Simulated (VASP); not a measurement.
# ZnPt (P4/mmm) in VASP: notebook

The runs below take ZnPt through single point, with PBEsol.

Everything below comes from runs of VASP 6.6.1. Logs are shortened: lines on timing, memory, paths and dates and some standing lists are left out, and cuts for length are marked.

## 1. The cell of the first run

It takes space group P4/mmm (No. 123, tetragonal). The conventional cell has a = 2.864 Å, b = 2.864 Å, c = 3.545 Å, α = 90.00°, β = 90.00°, γ = 90.00°. Around Zn (site symmetry 4/mmm) lie 8 Pt at 2.69 Å and 4 Zn at 2.86 Å. Pt (site symmetry 4/mmm) has 8 Zn at 2.69 Å and 4 Pt at 2.86 Å as nearest neighbours.

## 2. Single point, PBEsol (zz strain of +1 %)

Input file INCAR:

```
PREC = Accurate
ENCUT = 520
EDIFF = 1E-6
ISMEAR = -1
SIGMA = 0.05
LREAL = F
LASPH = T
NELM = 60
ALGO = Normal
ISIF = 2
LWAVE = F
LCHARG = F
GGA = PS
NBANDS = 18
```

Input file KPOINTS:

```
regular mesh
0
Gamma
  11 11 9
```

Input file POSCAR:

```
ZnPt
1.0
    2.8640000000      0.0000000000      0.0000000000
    0.0000000000      2.8640000000      0.0000000000
    0.0000000000      0.0000000000      3.5451000000
Zn Pt
1 1
Direct
    0.5000000000      0.5000000000      0.5000000000
    0.0000000000      0.0000000000      0.0000000000
```

Potentials or basis: VASP PAW PBE potentials, release 64 (Zn, Pt).

Run with:

```console
cat potpaw_PBE.64/Zn/POTCAR potpaw_PBE.64/Pt/POTCAR > POTCAR
mpirun -np 1 vasp_std > vasp.out
```

OUTCAR:

```text
PREC = Accurate
   ENCUT = 520
   EDIFF = 1E-6
   ISMEAR = -1
   LREAL = F
   LASPH = T
   NELM = 60
   ISIF = 2
   GGA = PS

 ion  position               nearest neighbor table
   1  0.500  0.500  0.500-   2 2.69   2 2.69   2 2.69   2 2.69   2 2.69   2 2.69   2 2.69   2 2.69

   2  0.000  0.000  0.000-   1 2.69   1 2.69   1 2.69   1 2.69   1 2.69   1 2.69   1 2.69   1 2.69

  LATTYP: Found a simple tetragonal cell.
 ALAT       =     2.8640000000
 C/A-ratio  =     1.2378142458

  Lattice vectors:

 A1 = (   2.8640000000,   0.0000000000,   0.0000000000)
 A2 = (   0.0000000000,   2.8640000000,   0.0000000000)
 A3 = (   0.0000000000,   0.0000000000,   3.5451000000)

Analysis of symmetry for initial positions (statically):
=====================================================================
 Subroutine PRICEL returns:
 Original cell was already a primitive cell.

 Routine SETGRP: Setting up the symmetry group for a
 simple tetragonal supercell.

 Subroutine GETGRP returns: Found 16 space group operations
 (whereof 16 operations were pure point group operations)
 out of a pool of 16 trial point group operations.

The static configuration has the point symmetry D_4h.

Analysis of symmetry for dynamics (positions and initial velocities):
=====================================================================
 Subroutine PRICEL returns:
 Original cell was already a primitive cell.

 Routine SETGRP: Setting up the symmetry group for a
 simple tetragonal supercell.

 Subroutine GETGRP returns: Found 16 space group operations
 (whereof 16 operations were pure point group operations)
 out of a pool of 16 trial point group operations.

The dynamic configuration has the point symmetry D_4h.

 Subroutine INISYM returns: Found 16 space group operations
 (whereof 16 operations are pure point group operations),
 and found     1 'primitive' translations

----------------------------------------------------------------------------------------

                                     Primitive cell

  volume of cell :      29.0787

  direct lattice vectors                    reciprocal lattice vectors
     2.864000000  0.000000000  0.000000000     0.349162011  0.000000000  0.000000000
     0.000000000  2.864000000  0.000000000     0.000000000  0.349162011  0.000000000
     0.000000000  0.000000000  3.545100000     0.000000000  0.000000000  0.282079490

  length of vectors
     2.864000000  2.864000000  3.545100000     0.349162011  0.349162011  0.282079490

  position of ions in fractional coordinates (direct lattice)
     0.500000000  0.500000000  0.500000000
     0.000000000  0.000000000  0.000000000

  ion indices of the primitive-cell ions
   primitive index   ion index
                 1           1
                 2           2

----------------------------------------------------------------------------------------

 KPOINTS: regular mesh

Automatic generation of k-mesh.
 Grid dimensions read from file:
 generate k-points for:   11   11    9

 Generating k-lattice:

  Cartesian coordinates                     Fractional coordinates (reciprocal lattice)
     0.031742001  0.000000000  0.000000000     0.090909091  0.000000000  0.000000000
     0.000000000  0.031742001  0.000000000     0.000000000  0.090909091  0.000000000
     0.000000000  0.000000000  0.031342166     0.000000000  0.000000000  0.111111111

  Length of vectors
     0.031742001  0.031742001  0.031342166

  Shift w.r.t. Gamma in fractional coordinates (k-lattice)
     0.000000000  0.000000000  0.000000000

 Subroutine IBZKPT returns following result:
 ===========================================

 Found    105 irreducible k-points:

 Following reciprocal coordinates:
            Coordinates               Weight
  0.000000  0.000000  0.000000      1.000000
  0.090909  0.000000  0.000000      4.000000
  0.181818  0.000000  0.000000      4.000000
  0.272727  0.000000  0.000000      4.000000
  0.363636  0.000000  0.000000      4.000000
  0.454545  0.000000  0.000000      4.000000
[... 16 lines left out ...]
  0.090909  0.000000  0.111111      8.000000
  0.181818  0.000000  0.111111      8.000000
 [... further k-points ...]
   k-points           NKPTS =    105   k-points in BZ     NKDIM =    105   number of bands    NBANDS=     18
   number of dos      NEDOS =    301   number of ions     NIONS =      2
   total plane-waves  NPLWV =  16128
   dimension x,y,z NGX =    24 NGY =   24 NGZ =   28
   dimension x,y,z NGXF=    48 NGYF=   48 NGZF=   56
   ions per type =               1   1
   NGX,Y,Z   is equivalent  to a cutoff of  13.93, 13.93, 13.13 a.u.
   NGXF,Y,Z  is equivalent  to a cutoff of  27.86, 27.86, 26.26 a.u.
 SYSTEM =  unknown system
   PREC   = accura    normal or accurate (medium, high low for compatibility)
   ISTART =      0    job   : 0-new  1-cont  2-samecut
   ICHARG =      2    charge: 1-file 2-atom 10-const
   ISPIN  =      1    spin polarized calculation?
   LNONCOLLINEAR =      F non collinear calculations
   LSORBIT =      F    spin-orbit coupling
   LASPH  =      T    aspherical Exc in radial PAW
   ENCUT  =  520.0 eV  38.22 Ry    6.18 a.u.   5.33  5.33  6.59*2*pi/ulx,y,z
   NELM   =     60;   NELMIN=  2; NELMDL= -5     # of ELM steps
   EDIFF  = 0.1E-05   stopping-criterion for ELM
   LREAL  =      F    real-space projection
   EDIFFG = 0.1E-04   stopping-criterion for IOM
   NSW    =      0    number of steps for IOM
   IBRION =     -1    ionic relax: 0-MD 1-quasi-New 2-CG
   NFREE  =      0    steps in history (QN), initial steepest desc. (CG)
   ISIF   =      2    stress and relaxation
   ISYM   =      2    0-nonsym 1-usesym 2-fastsym
   POTIM  = 0.5000    time-step for ionic-motion
   TEBEG  =    0.0;   TEEND  =   0.0 temperature during run
   PSTRESS=    0.0 pullay stress
   NELECT =      22.0000    total number of electrons
   NUPDOWN=      -1.0000    fix difference up-down
   EMIN   =  10.00;   EMAX   =-10.00  energy-range for DOS
   EFERMI =   0.00;   METHOD = LEGACY
   ISMEAR =    -1;   SIGMA  =   0.05  broadening in eV -4-tet -1-fermi 0-gaus
   EFERMI_NEDOS =   21; number of points for ismear=-14 and -15
   IALGO  =     38    algorithm
   IMIX   =      4    mixing-type and parameters
     AMIX     =   0.40;   BMIX     =  1.00
     AMIX_MAG =   1.60;   BMIX_MAG =  1.00
  volume/ion in A,a.u.               =      14.54        98.12
  Fermi-wavevector in a.u.,A,eV,Ry     =   1.491732  2.818965 30.276571  2.225265
  Thomas-Fermi vector in A             =   2.604350
   LORBIT       =      0    0 simple, 1 ext, 2 COOP (PROOUT), +10 PAW based schemes
   GGA     = PS    functional components
   LHFCALC =     F    Hartree Fock is set to
   AEXX    =    0.0000 exact exchange contribution
   IVDW    =     0    specifies the selected vdW correction
   LEPSILON=     F    determine dielectric tensor
   LRPA    =     F    only Hartree local field effects (RPA)
 non-spin polarized calculation
  energy-cutoff  :      520.00
  volume of cell :       29.08
 maximum number of plane-waves:       797
 NGX is ok and might be reduce to    24
   NGX = 11   NGY = 11   NGZ = 13

 number of electron      21.9999997 magnetization

 Free energy of the ion-electron system (eV)
  ---------------------------------------------------
  ext. energy  EPLUGINS =         0.00000000
  ---------------------------------------------------
  free energy    TOTEN  =        -9.65173249 eV

  energy without entropy =       -9.64585373  energy(sigma->0) =       -9.64879311

 E-fermi :   7.0113     XC(G=0): -12.9139

 val. band max:        6.9448199497   @ k =   0.4545   0.4545   0.2222
 cond. band min:       7.0324909927   @ k =   0.4545   0.4545   0.3333
 fundamental gap:      0.0876710430
 Fermi energy:         7.0113257126

 k-point     1 :       0.0000    0.0000    0.0000
  band No.  band energies     occupation
      1      -3.2296      2.00000
      2      -0.5506      2.00000
      3      -0.5026      2.00000
      4       0.2347      2.00000
      5       0.2347      2.00000
      6       0.4613      2.00000
[... 10 lines left out ...]
     17      22.6027      0.00000
     18      24.4332      0.00000

 k-point     2 :       0.0909    0.0000    0.0000
  band No.  band energies     occupation
      1      -3.0482      2.00000
      2      -0.5016      2.00000
      3      -0.4538      2.00000
      4       0.2174      2.00000
      5       0.2488      2.00000
      6       0.4449      2.00000
[... 10 lines left out ...]
     17      23.7900      0.00000
     18      24.5158      0.00000

 k-point     3 :       0.1818    0.0000    0.0000
  band No.  band energies     occupation
      1      -2.5217      2.00000
      2      -0.4008      2.00000
      3      -0.2946      2.00000
      4       0.1723      2.00000
      5       0.2869      2.00000
      6       0.4013      2.00000
[... 10 lines left out ...]
     17      24.2245      0.00000
     18      26.1127      0.00000

 k-point     4 :       0.2727    0.0000    0.0000
  band No.  band energies     occupation
      1      -1.7071      2.00000
      2      -0.2747      2.00000
      3      -0.0798      2.00000
      4       0.1162      2.00000
      5       0.3374      2.00000
      6       0.3453      2.00000
[... 10 lines left out ...]
     17      22.7195      0.00000
     18      25.0335      0.00000

 k-point     5 :       0.3636    0.0000    0.0000
  band No.  band energies     occupation
      1      -0.7469      2.00000
      2      -0.1368      2.00000
      3       0.0679      2.00000
      4       0.1368      2.00000
      5       0.2949      2.00000
      6       0.3847      2.00000
[... 10 lines left out ...]
     17      20.7118      0.00000
     18      23.2306      0.00000

 k-point     6 :       0.4545    0.0000    0.0000
  band No.  band energies     occupation
      1      -0.2103      2.00000
      2       0.0409      2.00000
      3       0.0723      2.00000
      4       0.2655      2.00000
      5       0.4131      2.00000
      6       0.4811      2.00000
[... 10 lines left out ...]
     17      21.5283      0.00000
     18      21.9374      0.00000

 k-point     7 :       0.0909    0.0909    0.0000
  band No.  band energies     occupation
      1      -2.8688      2.00000
      2      -0.4469      2.00000
      3      -0.4151      2.00000
      4       0.1910      2.00000
      5       0.2652      2.00000
      6       0.4280      2.00000
[... 10 lines left out ...]
     17      23.7640      0.00000
     18      24.6586      0.00000

 k-point     8 :       0.1818    0.0909    0.0000
  band No.  band energies     occupation
      1      -2.3499      2.00000
      2      -0.3457      2.00000
      3      -0.2693      2.00000
      4       0.1392      2.00000
      5       0.2900      2.00000
      6       0.3856      2.00000
[... 10 lines left out ...]
     17      24.4401      0.00000
     18      26.0983      0.00000
[... 229 lines left out ...]
     17      20.3394      0.00000
     18      20.5000      0.00000

 k-point    20 :       0.4545    0.3636    0.0000
  band No.  band energies     occupation
      1      -0.6108      2.00000
      2      -0.3803      2.00000
      3      -0.3155      2.00000
      4      -0.2693      2.00000
      5       0.5826      2.00000
      6       2.0718      2.00000
[... 10 lines left out ...]
     17      19.7053      0.00000
     18      20.6042      0.00000

 k-point    21 :       0.4545    0.4545    0.0000
  band No.  band energies     occupation
      1      -0.6906      2.00000
      2      -0.4869      2.00000
      3      -0.3797      2.00000
      4      -0.3659      2.00000
      5       0.7018      2.00000
      6       2.0823      2.00000
[... 10 lines left out ...]
     17      18.9872      0.00000
     18      21.6071      0.00000

 k-point    22 :       0.0000    0.0000    0.1111
  band No.  band energies     occupation
      1      -3.0528      2.00000
      2      -0.5095      2.00000
      3      -0.4725      2.00000
      4       0.2463      2.00000
      5       0.2463      2.00000
      6       0.4661      2.00000
[... 10 lines left out ...]
     17      22.4902      0.00000
     18      25.2728      0.00000

 k-point    23 :       0.0909    0.0000    0.1111
  band No.  band energies     occupation
      1      -2.8747      2.00000
      2      -0.4643      2.00000
      3      -0.4230      2.00000
      4       0.2286      2.00000
      5       0.2553      2.00000
      6       0.4501      2.00000
[... 10 lines left out ...]
     17      23.4599      0.00000
     18      25.3434      0.00000

 k-point    24 :       0.1818    0.0000    0.1111
  band No.  band energies     occupation
      1      -2.3617      2.00000
      2      -0.3782      2.00000
      3      -0.2589      2.00000
      4       0.1862      2.00000
      5       0.2769      2.00000
      6       0.4099      2.00000
[... 10 lines left out ...]
     17      23.9262      0.00000
     18      25.2108      0.00000

 [... further k-points ...]
[... 5 lines left out ...]
  --------------------------------------------------------------------------------------
  -------------------------------------------------------------------------------------
  Total       -1.2877589     -1.2877589     -1.3399111      0.0000000      0.0000000      0.0000000
  in kB      -70.9529787    -70.9529787    -73.8264606      0.0000000      0.0000000      0.0000000
  external PRESSURE =     -71.9108060 kB  Pullay stress =       0.0000000 kB

 VOLUME and BASIS-vectors are now :
 -----------------------------------------------------------------------------
  energy-cutoff  :      520.00
  volume of cell :       29.08
      direct lattice vectors                 reciprocal lattice vectors
     2.864000000  0.000000000  0.000000000     0.349162011  0.000000000  0.000000000
     0.000000000  2.864000000  0.000000000     0.000000000  0.349162011  0.000000000
     0.000000000  0.000000000  3.545100000     0.000000000  0.000000000  0.282079490

 POSITION                                       TOTAL-FORCE (eV/Angst)
 -----------------------------------------------------------------------------------
      1.43200      1.43200      1.77255         0.000000      0.000000      0.000000
      0.00000      0.00000      0.00000         0.000000      0.000000      0.000000
 -----------------------------------------------------------------------------------
    total drift:                                0.000000      0.000000     -0.000000

  FREE ENERGIE OF THE ION-ELECTRON SYSTEM (eV)
  ---------------------------------------------------
  free  energy   TOTEN  =        -9.6517324881 eV

  energy  without entropy=       -9.6458537270  energy(sigma->0) =       -9.64879311
```

Wall time 15 s (1 thread of Intel Xeon Platinum 8559C (Emerald Rapids), shared host); peak memory 0.19 GiB.

What came out:

```yaml
Free_energy: -9.6517 eV
Pressure: -7.2 GPa
Band_gap_on_the_k_mesh: none (metal or under the smearing width)
```

Caveat: the PAW data sets were made with another functional, which shifts forces and pressure a little. The run has no spin-orbit coupling, so splittings on Pt are missing.

[end of part 1 of 2]
